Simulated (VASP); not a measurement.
# NbAu2 (P6/mmm) in VASP: notebook, part 2 of 2

VASP 6.6.1. Earlier steps stand in the parts before.

### 4 Single point, PBEsol

Input file INCAR:

```
ALGO = Normal
EDIFF = 1E-7
ENCUT = 520
GGA = PS
ISIF = 2
ISMEAR = -1
LASPH = True
LCHARG = False
LREAL = False
LWAVE = False
NBANDS = 24
NELM = 100
PREC = Accurate
SIGMA = 0.15
```

Input file KPOINTS:

```
k-points
0
Gamma
  12 12 16
```

Input file POSCAR:

```
NbAu2
1.0
    4.6217056284      0.0000000000      0.0000000000
   -2.3108528142      4.0025144830      0.0000000000
    0.0000000000      0.0000000000      2.7307302034
Nb Au
1 2
Direct
    0.0000000000      0.0000000000      0.0000000000
    0.3333333333      0.6666666667      0.5000000000
    0.6666666667      0.3333333333      0.5000000000
```

Potentials or basis: VASP PAW PBE potentials, release 64 (Nb_sv, Au).

The run is started by

```
$ cat potpaw_PBE.64/Nb_sv/POTCAR potpaw_PBE.64/Au/POTCAR > POTCAR
$ mpirun -np 1 vasp_std > vasp.out
```

OUTCAR:

```text
EDIFF = 1E-7
   ENCUT = 520
   GGA = PS
   ISIF = 2
   ISMEAR = -1
   LASPH = True
   LREAL = False
   NELM = 100
   PREC = Accurate

 ion  position               nearest neighbor table
   1  0.000  0.000  0.000-   2 3.00   3 3.00   2 3.00   3 3.00   2 3.00   2 3.00   3 3.00   3 3.00
                             3 3.00   3 3.00   2 3.00   2 3.00
   2  0.333  0.667  0.500-   3 2.67   3 2.67   3 2.67   1 3.00   1 3.00   1 3.00   1 3.00   1 3.00
                             1 3.00
   3  0.667  0.333  0.500-   2 2.67   2 2.67   2 2.67   1 3.00   1 3.00   1 3.00   1 3.00   1 3.00
                             1 3.00

  LATTYP: Found a hexagonal cell.
 ALAT       =     4.6217056284
 C/A-ratio  =     0.5908490118

  Lattice vectors:

 A1 = (   4.6217056284,   0.0000000000,   0.0000000000)
 A2 = (  -2.3108528142,   4.0025144830,   0.0000000000)
 A3 = (   0.0000000000,   0.0000000000,   2.7307302034)

Analysis of symmetry for initial positions (statically):
=====================================================================
 Subroutine PRICEL returns:
 Original cell was already a primitive cell.

 Routine SETGRP: Setting up the symmetry group for a
 hexagonal supercell.

 Subroutine GETGRP returns: Found 24 space group operations
 (whereof 24 operations were pure point group operations)
 out of a pool of 24 trial point group operations.

The static configuration has the point symmetry D_6h.

Analysis of symmetry for dynamics (positions and initial velocities):
=====================================================================
 Subroutine PRICEL returns:
 Original cell was already a primitive cell.

 Routine SETGRP: Setting up the symmetry group for a
 hexagonal supercell.

 Subroutine GETGRP returns: Found 24 space group operations
 (whereof 24 operations were pure point group operations)
 out of a pool of 24 trial point group operations.
[... 112 lines left out ...]
   TEBEG  =    0.0;   TEEND  =   0.0 temperature during run
   PSTRESS=    0.0 pullay stress
   NELECT =      35.0000    total number of electrons
   NUPDOWN=      -1.0000    fix difference up-down
   EMIN   =  10.00;   EMAX   =-10.00  energy-range for DOS
   EFERMI =   0.00;   METHOD = LEGACY
   ISMEAR =    -1;   SIGMA  =   0.15  broadening in eV -4-tet -1-fermi 0-gaus
   EFERMI_NEDOS =   21; number of points for ismear=-14 and -15
   IALGO  =     38    algorithm
   IMIX   =      4    mixing-type and parameters
     AMIX     =   0.40;   BMIX     =  1.00
     AMIX_MAG =   1.60;   BMIX_MAG =  1.00
  volume/ion in A,a.u.               =      16.84       113.63
  Fermi-wavevector in a.u.,A,eV,Ry     =   1.448637  2.737527 28.552487  2.098549
  Thomas-Fermi vector in A             =   2.566455
   LORBIT       =      0    0 simple, 1 ext, 2 COOP (PROOUT), +10 PAW based schemes
   GGA     = PS    functional components
   LHFCALC =     F    Hartree Fock is set to
   AEXX    =    0.0000 exact exchange contribution
   IVDW    =     0    specifies the selected vdW correction
   LEPSILON=     F    determine dielectric tensor
   LRPA    =     F    only Hartree local field effects (RPA)
 non-spin polarized calculation
  energy-cutoff  :      520.00
  volume of cell :       50.51
 maximum number of plane-waves:      1384
 NGX is ok and might be reduce to    36
   NGX = 17   NGY = 17   NGZ = 11

 number of electron      34.9999993 magnetization

 Free energy of the ion-electron system (eV)
  ---------------------------------------------------
  ext. energy  EPLUGINS =         0.00000000
  ---------------------------------------------------
  free energy    TOTEN  =       -19.43867243 eV

  energy without entropy =      -19.35654859  energy(sigma->0) =      -19.39761051

 E-fermi :  11.1226     XC(G=0): -12.9876

 val. band max:       11.0705889149   @ k =   0.0833   0.0000   0.4375
 cond. band min:      11.1263061585   @ k =   0.4167   0.1667   0.4375
 fundamental gap:      0.0557172436
 Fermi energy:        11.1226476098

 k-point     1 :       0.0000    0.0000    0.0000
  band No.  band energies     occupation
      1     -44.3861      2.00000
      2     -20.5411      2.00000
      3     -20.5411      2.00000
      4     -19.5691      2.00000
      5       1.2509      2.00000
      6       3.7476      2.00000
[... 637 lines left out ...]
     23      16.3588      0.00000
     24      20.3100      0.00000

 [... further k-points ...]
[... 5 lines left out ...]
  --------------------------------------------------------------------------------------
  -------------------------------------------------------------------------------------
  Total       -0.1550623     -0.1550623     -0.1295805      0.0000000      0.0000000      0.0000000
  in kB       -4.9181611     -4.9181611     -4.1099475      0.0000000      0.0000000      0.0000000
  external PRESSURE =      -4.6487565 kB  Pullay stress =       0.0000000 kB

 VOLUME and BASIS-vectors are now :
 -----------------------------------------------------------------------------
  energy-cutoff  :      520.00
  volume of cell :       50.51
      direct lattice vectors                 reciprocal lattice vectors
     4.621705628  0.000000000  0.000000000     0.216370336  0.124921472  0.000000000
    -2.310852814  4.002514483  0.000000000     0.000000000  0.249842944  0.000000000
     0.000000000  0.000000000  2.730730203     0.000000000  0.000000000  0.366202417

 POSITION                                       TOTAL-FORCE (eV/Angst)
 -----------------------------------------------------------------------------------
      0.00000      0.00000      0.00000        -0.000000      0.000000      0.000000
     -0.00000      2.66834      1.36537         0.000000     -0.000000      0.000000
      2.31085      1.33417      1.36537        -0.000000      0.000000      0.000000
 -----------------------------------------------------------------------------------
    total drift:                                0.000000      0.000000     -0.000000

  FREE ENERGIE OF THE ION-ELECTRON SYSTEM (eV)
  ---------------------------------------------------
  free  energy   TOTEN  =       -19.4386724344 eV

  energy  without entropy=      -19.3565485876  energy(sigma->0) =      -19.39761051
```

OSZICAR:

```text
N       E                     dE             d eps       ncg     rms          rms(c)
DAV:   1     0.290190147318E+03    0.29019E+03   -0.18378E+04  8208   0.145E+03
DAV:   2    -0.100003587409E+02   -0.30019E+03   -0.28941E+03  9624   0.435E+02
DAV:   3    -0.211924493536E+02   -0.11192E+02   -0.10928E+02 12736   0.735E+01
DAV:   4    -0.215573205066E+02   -0.36487E+00   -0.36351E+00 11264   0.121E+01
DAV:   5    -0.215670577451E+02   -0.97372E-02   -0.97351E-02 12208   0.182E+00    0.157E+01
DAV:   6    -0.197721043590E+02    0.17950E+01   -0.55359E+00  8760   0.193E+01    0.983E+00
DAV:   7    -0.195052361283E+02    0.26687E+00   -0.11177E+00 11264   0.888E+00    0.447E+00
DAV:   8    -0.194438170985E+02    0.61419E-01   -0.21582E-01  9248   0.374E+00    0.241E+00
DAV:   9    -0.194393543646E+02    0.44627E-02   -0.20586E-02 10536   0.120E+00    0.378E-01
DAV:  10    -0.194386593081E+02    0.69506E-03   -0.18508E-03 11232   0.372E-01    0.935E-02
DAV:  11    -0.194386731075E+02   -0.13799E-04   -0.14794E-04 10256   0.900E-02    0.268E-02
DAV:  12    -0.194386727051E+02    0.40237E-06   -0.10143E-05 11976   0.267E-02    0.121E-02
DAV:  13    -0.194386724769E+02    0.22816E-06   -0.10331E-06 10800   0.113E-02    0.232E-03
DAV:  14    -0.194386724344E+02    0.42558E-07   -0.55805E-08  6216   0.244E-03
   1 F= -.19438672E+02 E0= -.19397611E+02  d E =-.821238E-01
```

Run time: 1.8 min. Hardware: 1 thread of AMD EPYC 9R45 (Zen 5), shared host; peak memory 0.29 GiB.

What came out:

| Item | Value |
| --- | --- |
| Free energy | -19.4387 eV |
| Pressure | -0.5 GPa |
| Band gap on the k mesh | zero (an odd number of electrons rules out a gap without spin polarisation) |

Stress tensor (GPa, compression positive):
```
-0.49  0.00  0.00
 0.00 -0.49  0.00
 0.00  0.00 -0.41
```

Caveat: the PAW data sets were made with another functional, which shifts forces and pressure a little; spin-orbit coupling is left out, which moves the levels of the heavy elements.

### 5 Overview

```csv
task,cell,cutoff (eV),smearing,gap on the mesh (eV),pressure (GPa)
single point,"a = 4.622, b = 4.622, c = 2.728 Å, angles 90.0, 90.0, 120.0°, 3 atoms",520,gaussian 0.1 eV,none,-0.5
relaxation of cell and atoms,"relaxed from a = 4.610, b = 4.610, c = 2.720 Å, angles 90.0, 90.0, 120.0°, 3 atoms",600,gaussian 0.1 eV,none,0.0
single point,"a = 4.622, b = 4.622, c = 2.731 Å, angles 90.0, 90.0, 120.0°, 3 atoms",520,fermi-dirac 0.15 eV,none,-0.5
```

Alike in all rows: level PBEsol; potentials or basis VASP PAW PBE potentials, release 64 (Nb_sv, Au); no spin polarisation; k mesh 12 × 12 × 16.

Caveats: the PAW data sets were made with another functional, which shifts forces and pressure a little; spin-orbit coupling is left out, which moves the levels of the heavy elements.

Total energies depend on the potentials used, so only differences within one code and one set of settings carry meaning.
